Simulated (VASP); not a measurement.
# BaMn2As2: magnetic orders

Wanted: the lowest of several collinear orders of BaMn2As2. The start is a computed cell from the Materials Project.

Program: VASP 6.6.1. Level of theory: PBE, spin-polarised, from parallel moments; plane waves and PAW (Ba_sv, Mn_pv, As), in the first sound run; inputs show where later runs differ. Results are calculated unless marked as measured.

## (1) The structure

It takes space group I4/mmm (No. 139, tetragonal). The conventional cell has a = 4.264 Å, b = 4.264 Å, c = 13.381 Å, α = 90.00°, β = 90.00°, γ = 90.00°. Nearest to Ba lie 8 As at 3.54 Å. Nearest to Mn lie 4 As at 2.61 Å. Nearest to As lie 4 Mn at 2.61 Å and 4 Ba at 3.54 Å. Farther neighbours are not listed.

## (2) Magnetic order, 5 atoms, start order ferro

Each run starts from other signs of the moments at the same geometry and cutoff; gentle mixing helps it keep them. Any wave vector in a name is a fraction of the reciprocal vectors of the first cell as typed.

Contents of INCAR:

```
SYSTEM = BaMn2As2
PREC = Accurate
ENCUT = 350
EDIFF = 1E-06
NELM = 150
ISMEAR = -1
SIGMA = 0.05
LREAL = .FALSE.
ALGO = Normal
GGA = PE
NBANDS = 32
ISPIN = 2
MAGMOM = 0 3.5 3.5 0 0
LASPH = .TRUE.
LMAXMIX = 4
LORBIT = 11
LWAVE = .FALSE.
LCHARG = .TRUE.
KPAR = 4
AMIX = 0.2
BMIX = 1E-04
AMIX_MAG = 0.8
BMIX_MAG = 1E-04
```

Contents of POSCAR:

```
BaMn2As2
1.0
   -2.1318397545      2.1318397545      6.6904855244
    2.1318397545     -2.1318397545      6.6904855244
    2.1318397545      2.1318397545     -6.6904855244
Ba Mn As
1 2 2
Direct
    0.0000000000      0.0000000000      0.0000000000
    0.7500000000      0.2500000000      0.5000000000
    0.2500000000      0.7500000000      0.5000000000
    0.6380767200      0.6380767200      0.0000000000
    0.3619232800      0.3619232800      0.0000000000
```

Contents of KPOINTS:

```
Automatic mesh
0
Gamma
12 12 12
0 0 0
```

Potentials, in the order of the species: Ba_sv, Mn_pv and As (PBE family, release 64).

Command:

```bash
$ mpirun -np 4 vasp_std
```

Output:

```text
[banner, memory and clock lines left out]
running    4 mpi-ranks, on    1 nodes
 distrk:  each k-point on    1 cores,    4 groups
 distr:  one band on    1 cores,    1 groups

 POSCAR found type information on POSCAR BaMnAs
 POSCAR found :  3 types and       5 ions
 LDA part: xc-table for (Slater+PW92), standard interpolation
 POSCAR, INCAR and KPOINTS ok, starting setup
 FFT: planning ... GRIDC
 FFT: planning ... GRID_SOFT
 FFT: planning ... GRID
 WAVECAR not read
 entering main loop
       N       E                     dE             d eps       ncg     rms          rms(c)
DAV:   1     0.344876689660E+03    0.34488E+03   -0.19674E+04 23744   0.106E+03
DAV:   2    -0.113515278161E+02   -0.35623E+03   -0.34205E+03 23480   0.321E+02
DAV:   3    -0.343283375414E+02   -0.22977E+02   -0.22458E+02 26800   0.867E+01
DAV:   4    -0.349648680804E+02   -0.63653E+00   -0.63277E+00 27792   0.128E+01
DAV:   5    -0.349821207992E+02   -0.17253E-01   -0.17243E-01 27864   0.188E+00    0.186E+01
DAV:   6    -0.347546692487E+02    0.22745E+00   -0.58991E+01 27064   0.425E+01    0.180E+01
DAV:   7    -0.315262480147E+02    0.32284E+01   -0.10051E+01 26488   0.262E+01    0.703E+00
DAV:   8    -0.316061166524E+02   -0.79869E-01   -0.89130E-01 25432   0.351E+00    0.627E+00
DAV:   9    -0.316588981492E+02   -0.52781E-01   -0.84099E-01 27760   0.581E+00    0.396E+00
DAV:  10    -0.316557787385E+02    0.31194E-02   -0.11775E-01 24928   0.184E+00    0.259E+00
DAV:  11    -0.316483461509E+02    0.74326E-02   -0.36553E-02 25432   0.159E+00    0.128E+00
DAV:  12    -0.316503628396E+02   -0.20167E-02   -0.13142E-02 27512   0.704E-01    0.249E-01
DAV:  13    -0.316504545676E+02   -0.91728E-04   -0.13326E-03 26824   0.242E-01    0.164E-01
DAV:  14    -0.316505552380E+02   -0.10067E-03   -0.49856E-04 29384   0.130E-01    0.689E-02
DAV:  15    -0.316505596629E+02   -0.44249E-05   -0.10263E-04 28552   0.548E-02    0.622E-02
DAV:  16    -0.316505847565E+02   -0.25094E-04   -0.86880E-05 27112   0.643E-02    0.103E-02
DAV:  17    -0.316505843517E+02    0.40485E-06   -0.91121E-06 22008   0.134E-02
   1 F= -.31650584E+02 E0= -.31632241E+02  d E =-.366864E-01  mag=     7.8118
```

Elapsed: 5.2 min, on 4 MPI ranks of Intel Xeon Platinum 8488C (Sapphire Rapids), shared host; peak memory 3.2 GiB.

The logs omit lines about the potential files and the build; timing stands in the text.

From OUTCAR (step 2):

```text
ion  position               nearest neighbor table
   1  0.000  0.000  0.000-   4 3.54   4 3.54   4 3.54   5 3.54   5 3.54   5 3.54   4 3.54   5 3.54

  LATTYP: Found a body centered tetragonal cell.
 ALAT       =     4.2636795090
 C/A-ratio  =     3.1383623043

 Subroutine GETGRP returns: Found 16 space group operations
 (whereof 16 operations were pure point group operations)

The static configuration has the point symmetry D_4h.

 Found    163 irreducible k-points:

   k-points           NKPTS =    163   k-points in BZ     NKDIM =    163   number of bands    NBANDS=     32

   dimension x,y,z NGX =    48 NGY =   48 NGZ =   48
   dimension x,y,z NGXF=    96 NGYF=   96 NGZF=   96

   ENCUT  =  350.0 eV  25.72 Ry    5.07 a.u.  11.19 11.19 11.19*2*pi/ulx,y,z

   NELECT =      46.0000    total number of electrons

 k-points in reciprocal lattice and weights: Automatic mesh
   0.00000000  0.00000000  0.00000000       0.001
   0.08333333 -0.00000000  0.00000000       0.005
   0.16666667 -0.00000000  0.00000000       0.005
   0.25000000  0.00000000  0.00000000       0.005
   0.33333333 -0.00000000  0.00000000       0.005
   0.41666667 -0.00000000  0.00000000       0.005
   0.50000000  0.00000000  0.00000000       0.002
   0.08333333  0.08333333  0.00000000       0.005
   0.16666667  0.08333333  0.00000000       0.009
[...]
-0.41666667 -0.41666667  0.41666667       0.001
   0.50000000  0.50000000  0.50000000       0.001

 average (electrostatic) potential at core
       1 -35.8694       2 -70.2053       3 -70.2053       4 -49.8283       5 -49.8283

 E-fermi :   4.5333

 spin component 1
 k-point     1 :       0.0000    0.0000    0.0000
  band No.  band energies     occupation
    ...
     21       2.1676      1.00000
     22       2.8155      1.00000
     23       3.1615      1.00000
     24       3.1615      1.00000
     25       3.3882      1.00000
     26       4.9017      0.00063
     27       5.4897      0.00000
     28       5.4897      0.00000
     29       5.8914      0.00000
     30       5.9389      0.00000
    ...

 k-point     2 :       0.0833   -0.0000    0.0000
  band No.  band energies     occupation
    ...
     21       2.1819      1.00000
     22       2.7896      1.00000
     23       3.0292      1.00000
     24       3.0396      1.00000
     25       3.5337      1.00000
     26       4.6446      0.09752
     27       5.3918      0.00000
     28       5.4114      0.00000
     29       5.8550      0.00000
     30       6.4477      0.00000
    ...

 k-point     3 :       0.1667   -0.0000    0.0000
  band No.  band energies     occupation
    ...
     22       2.7119      1.00000
     23       2.7461      1.00000
     24       2.8566      1.00000
     25       3.7836      1.00000
     26       4.1680      0.99933
     27       5.2228      0.00000
     28       5.5007      0.00000
     29       5.8304      0.00000
     30       7.1432      0.00000
     31       7.4023      0.00000
    ...

 k-point     4 :       0.2500    0.0000    0.0000
  band No.  band energies     occupation
    ...
     22       2.5003      1.00000
     23       2.5868      1.00000
     24       2.6678      1.00000
     25       3.8366      1.00000
     26       4.0620      0.99992
     27       5.0216      0.00006
     28       5.3061      0.00000
     29       6.1875      0.00000
     30       7.1166      0.00000
     31       7.8139      0.00000
    ...

 k-point     5 :       0.3333   -0.0000    0.0000
  band No.  band energies     occupation
    ...
     22       2.3995      1.00000
     23       2.4293      1.00000
     24       2.4755      1.00000
     25       3.7421      1.00000
     26       4.2891      0.99249
     27       4.9265      0.00038
     28       4.9970      0.00009
     29       6.4427      0.00000
     30       6.9242      0.00000
     31       7.6072      0.00000
    ...

 k-point     6 :       0.4167   -0.0000    0.0000
  band No.  band energies     occupation
    ...
     22       2.2652      1.00000
     23       2.2803      1.00000
     24       2.3646      1.00000
     25       3.8942      1.00000
     26       4.3544      0.97281
     27       4.6266      0.13395
     28       5.0207      0.00006
     29       6.3051      0.00000
     30       6.8046      0.00000
     31       7.7722      0.00000
    ...

  Total       -2.5748596     -2.5748596     -3.2271015      0.0000000      0.0000000     -0.0000000
  in kB      -33.9185595    -33.9185595    -42.5105251      0.0000000      0.0000000     -0.0000000
  external PRESSURE =     -36.7825480 kB  Pullay stress =       0.0000000 kB

  energy-cutoff  :      350.00
  volume of cell :      121.63
      direct lattice vectors                 reciprocal lattice vectors
    -2.131839755  2.131839755  6.690485524     0.000000000  0.234539204  0.074732992
     2.131839755 -2.131839755  6.690485524     0.234539204  0.000000000  0.074732992
     2.131839755  2.131839755 -6.690485524     0.234539204  0.234539204  0.000000000

 POSITION                                       TOTAL-FORCE (eV/Angst)
 -----------------------------------------------------------------------------------
      0.00000      0.00000      0.00000        -0.000000     -0.000000      0.000000
     -0.00000      2.13184      3.34524        -0.000000     -0.000000      0.000000
      2.13184     -0.00000      3.34524        -0.000000     -0.000000      0.000000
      0.00000      0.00000      8.53809         0.000000      0.000000      0.594512
      0.00000      0.00000      4.84288        -0.000000     -0.000000     -0.594512
 -----------------------------------------------------------------------------------
    total drift:                                0.000000     -0.000000      0.000000

  FREE ENERGIE OF THE ION-ELECTRON SYSTEM (eV)
  ---------------------------------------------------
  free  energy   TOTEN  =       -31.6505843517 eV

  energy  without entropy=      -31.6138979626  energy(sigma->0) =      -31.63224116

 total charge
# of ion       s       p       d       tot
------------------------------------------
    1        2.008   5.595   0.292   7.894
    2        0.266   6.204   4.980  11.450
    3        0.266   6.204   4.980  11.450
    4        1.216   1.530   0.030   2.776
    5        1.216   1.530   0.030   2.776
--------------------------------------------------
tot          4.973  21.063  10.310  36.346

 magnetization (x)
# of ion       s       p       d       tot
------------------------------------------
    1        0.002   0.003   0.042   0.048
    2        0.034   0.034   3.594   3.662
    3        0.034   0.034   3.594   3.662
    4        0.005  -0.080   0.009  -0.066
    5        0.005  -0.080   0.009  -0.066
--------------------------------------------------
tot          0.081  -0.089   7.247   7.240

[... 6 further parts left out ...]
```

The magnetic state follows from one typed start and may not be the lowest. Harder data sets than Ba_sv exist (the GW ones), and pressures, volumes and forces can shift noticeably with them.

This step gave:

```yaml
electronic_cycles: 17
electrons: 46
free_energy_toten: -31.65 eV
energy_at_zero_smearing: -31.63 eV
fermi_energy: 4.533 eV
moment_of_the_cell_from_the_last_line_of_the_log: 7.812 μB
metallic: yes
```

Spin moment in the PAW sphere by atom:

```csv
atom,spin moment in the PAW sphere (μB)
Ba1,0.05
Mn2,3.66
Mn3,3.66
As4,-0.07
As5,-0.07
```

Force by atom:

```csv
atom,x (eV/Å),y (eV/Å),z (eV/Å),size
Ba1,0.000,0.000,0.000,0.000
Mn2,0.000,0.000,0.000,0.000
Mn3,0.000,0.000,0.000,0.000
As4,0.000,0.000,0.595,0.595
As5,0.000,0.000,-0.595,0.595
```

Spin density in the ac plane of the conventional cell at fractional y = 0.000, with atoms of Ba and Mn and As within 0.2 Å of it.

Ten even steps from '_' (0.0 e/Å³) to '@' (4.5 e/Å³), each cell a mean:
```
____________________________
____________________________
____________________________
____________________________
____________....____________
__________::##@@++..________
__________::++##--..________
____________________________
____________________________
____________________________
____________________________
____________________________
____________________________
____________________________
____________________________
____________________________
____________....____________
__________::##@@++..________
__________::++##--..________
____________________________
____________________________
____________________________
____________________________
____________________________
```
Columns run along a (4.3 Å), rows up along c (13.4 Å), edges of the conventional cell, whose origin can differ from the input's. Atoms in or near the plane, at fractional coordinates: Ba at (0.00, 0.00), Mn at (0.50, 0.75), Mn at (0.50, 0.25), As at (0.00, 0.64), As at (0.00, 0.36).

Valence density in the ac plane of the conventional cell at fractional y = 0.000, with atoms of Ba and Mn and As within 0.2 Å of it. It is the smooth field of the valence electrons, not physical close to the nuclei.

Ten steps, logarithmic in the rise over the least value, from '0' (0 e/Å³) to '9' (13 e/Å³), each cell a mean:
```
45542211123455
44322211122344
22222222222222
11222222222211
22222456532222
22224799863222
33334689853333
33333344333333
03333222223331
33332222222333
33222211122233
22221111112222
22222111112222
33322211222233
23332222223333
13333222223332
33333456533333
22234799863222
22223689853222
12222344322222
11222222222211
32222222222223
54432211122345
45542211123454
```
Columns run along a (4.3 Å), rows up along c (13.4 Å), edges of the conventional cell, whose origin can differ from the input's. Atoms in or near the plane, at fractional coordinates: Ba at (0.00, 0.00), Mn at (0.50, 0.75), Mn at (0.50, 0.25), As at (0.00, 0.64), As at (0.00, 0.36).

The largest moment at the end is 3.66 μB, and the moments of the cell sum to 7.81 μB.

(Continued in part 2 of 3.)

[Lines on the potential files, build, host, timing and source positions are cut from VASP's logs without a mark.]

[Logs are printed without paths, hosts, clocks, repeated set-up lines and the standing remarks that a program may print on its own settings, such as how far it seeks lower states.]

[Hosts, paths, dates, database ids (printed as entryN), source tags and the programs' standing remarks are cut or masked in the printed files.]

[Runs that stopped without an error message from VASP are left out.]

[In band tables of VASP the shares of atoms and orbitals are scaled to a sum of 1 inside the atoms' spheres.]
